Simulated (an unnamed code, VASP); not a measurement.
# AlH3 in two plane-wave programs, part 2 of 2

One calculation is typed for both programs; each brings its own data sets. How far apart do they land? The cell is taken from a series of runs on this material, whose earlier steps may have relaxed, scaled, displaced or heated it; both programs get it as it stands.

VASP 6.6.1 and the unnamed code.

So far: Starting point; the unnamed code: G0W0 gap, LDA; VASP: G0W0 gap, LDA.

## (3) VASP: G0W0 gap, LDA (continued)

Level of this step: G0W0 on LDA; plane waves and PAW (Al_GW, H_GW) (VASP).

Parts of OUTCAR (step 3):

```text
ion  position               nearest neighbor table
   1  0.000  0.000  0.000-   5 1.72   8 1.72   7 1.72   4 1.72   3 1.72   6 1.72
   2  0.500  0.500  0.500-   4 1.72   7 1.72   5 1.72   8 1.72   3 1.72   6 1.72
   3  0.878  0.622  0.250-   1 1.72   2 1.72
   4  0.250  0.878  0.622-   2 1.72   1 1.72
   5  0.622  0.250  0.878-   1 1.72   2 1.72
   6  0.122  0.378  0.750-   1 1.72   2 1.72
   7  0.750  0.122  0.378-   2 1.72   1 1.72
   8  0.378  0.750  0.122-   1 1.72   2 1.72

  LATTYP: Found a trigonal (rhomboedric) cell.
 ALAT       =     4.6988904738
 COS(alpha) =     0.5517061931

 Subroutine GETGRP returns: Found 12 space group operations
 (whereof  6 operations were pure point group operations)

The static configuration has the point symmetry S_6 .
 The point group associated with its full space group is D_3d.

 Found     13 irreducible k-points:

   k-points           NKPTS =     13   k-points in BZ     NKDIM =     64   number of bands    NBANDS=     68

   dimension x,y,z NGX =    28 NGY =   28 NGZ =   28
   dimension x,y,z NGXF=    56 NGYF=   56 NGZF=   56

   ENCUT  =  320.0 eV  23.52 Ry    4.85 a.u.   6.85  6.85  6.85*2*pi/ulx,y,z

   NELECT =      12.0000    total number of electrons

  energy-cutoff  :      320.00
  volume of cell :       67.45
      direct lattice vectors                 reciprocal lattice vectors
     2.224650000  1.284402276  3.934566667     0.224754456  0.129762046  0.084719198
    -2.224650000  1.284402276  3.934566667    -0.224754456  0.129762046  0.084719198
     0.000000000 -2.568804553  3.934566667     0.000000000 -0.259524091  0.084719198

 k-points in reciprocal lattice and weights: Automatic mesh
   0.00000000  0.00000000  0.00000000       0.016
   0.25000000  0.00000000  0.00000000       0.094
   0.50000000  0.00000000  0.00000000       0.047
   0.25000000  0.25000000  0.00000000       0.094
   0.50000000  0.25000000  0.00000000       0.188
  -0.25000000  0.25000000  0.00000000       0.094
   0.50000000  0.50000000  0.00000000       0.047
   0.25000000  0.25000000  0.25000000       0.031
   0.50000000  0.25000000  0.25000000       0.094
  -0.25000000  0.25000000  0.25000000       0.094
   0.50000000  0.50000000  0.25000000       0.094
  -0.25000000  0.50000000  0.25000000       0.094
   0.50000000  0.50000000  0.50000000       0.016

 E-fermi :   1.3183

 QP shifts <psi_nk| G(iteration)W_0 |psi_nk>: iteration 1
 for sc-GW calculations column KS-energies equals QP-energies in previous step
 and V_xc(KS)=  KS-energies - (<T + V_ion + V_H > + <T+V_H+V_ion>^1  + <V_x>^1)
 k-point   1 :       0.0000    0.0000    0.0000
  band No.  KS-energies  QP-energies   sigma(KS)   V_xc(KS)     V^pw_x(r,r')   Z            occupation Imag(sigma)
    ...
      3      -1.4479      -2.4534     -12.8794     -11.5375     -15.5396       0.7493       2.0000       0.0623
      4      -1.4479      -2.4534     -12.8794     -11.5375     -15.5396       0.7493       2.0000       0.0623
      5       0.3153      -0.6591     -12.9971     -11.7292     -15.1556       0.7685       2.0000       0.0461
      6       0.3153      -0.6591     -12.9971     -11.7292     -15.1556       0.7685       2.0000       0.0461
      7       2.2732       3.4620      -8.5630     -10.0595      -5.5021       0.7944       0.0000      -0.0431
      8       5.9282       6.8458      -7.1601      -8.3042      -3.3959       0.8019       0.0000      -0.0588
      9       5.9997       7.1185      -8.1343      -9.5608      -4.3586       0.7843       0.0000      -0.0634
     10       5.9997       7.1185      -8.1343      -9.5608      -4.3586       0.7843       0.0000      -0.0634
    ...

 k-point   2 :       0.2500    0.0000    0.0000
  band No.  KS-energies  QP-energies   sigma(KS)   V_xc(KS)     V^pw_x(r,r')   Z            occupation Imag(sigma)
    ...
      3      -1.8469      -2.8536     -12.6284     -11.2776     -15.3651       0.7453       2.0000       0.0691
      4      -1.5320      -2.5350     -12.7383     -11.3966     -15.4073       0.7476       2.0000       0.0645
      5      -0.3868      -1.3478     -12.7290     -11.4662     -15.0278       0.7610       2.0000       0.0512
      6      -0.1342      -1.0919     -12.8551     -11.6018     -15.0921       0.7641       2.0000       0.0490
      7       3.3363       4.4453      -8.5259      -9.9254      -5.3008       0.7924       0.0000      -0.0477
      8       5.0951       6.1557      -7.9136      -9.2517      -4.3254       0.7926       0.0000      -0.0561
      9       5.9892       6.9394      -7.5521      -8.7475      -3.8235       0.7949       0.0000      -0.0608
     10       6.4978       7.5109      -7.7792      -9.0628      -3.9604       0.7893       0.0000      -0.0643
    ...

 k-point   3 :       0.5000    0.0000    0.0000
  band No.  KS-energies  QP-energies   sigma(KS)   V_xc(KS)     V^pw_x(r,r')   Z            occupation Imag(sigma)
    ...
      3      -1.3839      -2.3863     -12.6532     -11.3165     -15.2721       0.7499       2.0000       0.0636
      4      -1.3839      -2.3863     -12.6532     -11.3165     -15.2721       0.7499       2.0000       0.0636
      5      -1.0448      -2.0004     -12.5748     -11.3100     -15.0233       0.7555       2.0000       0.0577
      6      -1.0448      -2.0004     -12.5748     -11.3100     -15.0233       0.7555       2.0000       0.0577
      7       3.9860       5.0307      -7.9272      -9.2360      -4.5361       0.7982       0.0000      -0.0507
      8       3.9860       5.0307      -7.9272      -9.2360      -4.5361       0.7982       0.0000      -0.0507
      9       7.7428       8.7176      -8.1074      -9.3580      -4.1618       0.7795       0.0000      -0.0800
     10       7.7428       8.7176      -8.1074      -9.3580      -4.1618       0.7795       0.0000      -0.0800
    ...

 k-point   4 :       0.2500    0.2500    0.0000
  band No.  KS-energies  QP-energies   sigma(KS)   V_xc(KS)     V^pw_x(r,r')   Z            occupation Imag(sigma)
    ...
      3      -2.3504      -3.3185     -12.4363     -11.1249     -15.2901       0.7382       2.0000       0.0781
      4      -2.2341      -3.2463     -12.5351     -11.1659     -15.4150       0.7392       2.0000       0.0762
      5      -1.6023      -2.5526     -12.3155     -11.0430     -14.8973       0.7468       2.0000       0.0666
      6       0.3634      -0.5763     -12.7464     -11.5276     -14.8130       0.7710       2.0000       0.0440
      7       4.4710       5.5719      -9.1061     -10.5116      -5.7642       0.7832       0.0000      -0.0531
      8       5.7969       6.6701      -7.5060      -8.5976      -3.8492       0.8000       0.0000      -0.0575
      9       6.7335       7.8111      -8.1123      -9.4912      -4.2170       0.7815       0.0000      -0.0701
     10       6.8382       7.8249      -8.3553      -9.6133      -4.5961       0.7843       0.0000      -0.0674
    ...

[... 4 further parts left out ...]
```

## (4) Side by side

Known differences besides the potentials themselves: the two LDA forms differ slightly; fixed occupations in the unnamed code, narrow Gaussian smearing in VASP; VASP integrates the frequencies in full, the unnamed code fits a plasmon pole; the cutoff is 843.55 eV in the unnamed code and 320 eV in VASP; VASP's log shows a relativistic correction to its local exchange, the unnamed code's none; the unnamed code's G0W0 levels solve the quasiparticle equation, VASP's are linearised; the unnamed code's log warns that its cutoff lies below the recommended one. Total energies have different zeros and are not compared.

The two programs side by side:

```
                   quantity  unnamed  VASP  difference
  G0W0 gap on the mesh (eV)    3.72  4.04       -0.32
Kohn-Sham gap under it (eV)    1.95  1.91       +0.04
```

## (5) What came out

```yaml
difference_in_g0w0_gap_on_the_mesh_g0w0_gap_lda: -0.32 eV
```

In words: The difference in G0W0 gap on the mesh is -0.32 eV (G0W0 gap, LDA). What causes the difference of the G0W0 gap, LDA pair stays open here. Such differences can come from data sets, numerical settings and the points named under the comparisons, not from the functional's error against experiment.

Wall times of the underlying runs (G0W0, LDA, AlH3, 8 atoms, k-mesh 4×4×4), on shared hosts:

| program | cutoff | bands | empty bands | screening cutoff | frequencies | hardware | wall time |
| --- | --- | --- | --- | --- | --- | --- | --- |
| VASP | 320 eV | 68 | – | 114.29 eV | – | 1 × NVIDIA H100 80GB HBM3 (shared with other runs) with 1 MPI rank × 4 threads of AMD EPYC 7R13 (Zen 3) | not given |
| unnamed code | 843.5 eV | – | 62 | 114.3 eV | plasmon pole | 4 threads of Intel Xeon Platinum 8259CL at 2.50GHz (Skylake/Cascade Lake) | 5.8 s |

Each time is that of one step. Some steps read the files of earlier runs, which need not all be listed here.

[Lines on the potential files, build, host, timing and source positions are cut from VASP's logs without a mark.]

[Logs are printed without paths, hosts, clocks, repeated set-up lines and the standing remarks that a program may print on its own settings, such as how far it seeks lower states.]

[Hosts, paths, dates, database ids (printed as entryN), source tags and the programs' standing remarks are cut or masked in the printed files.]

[VASP runs that did not converge can be left out without a line of their own.]
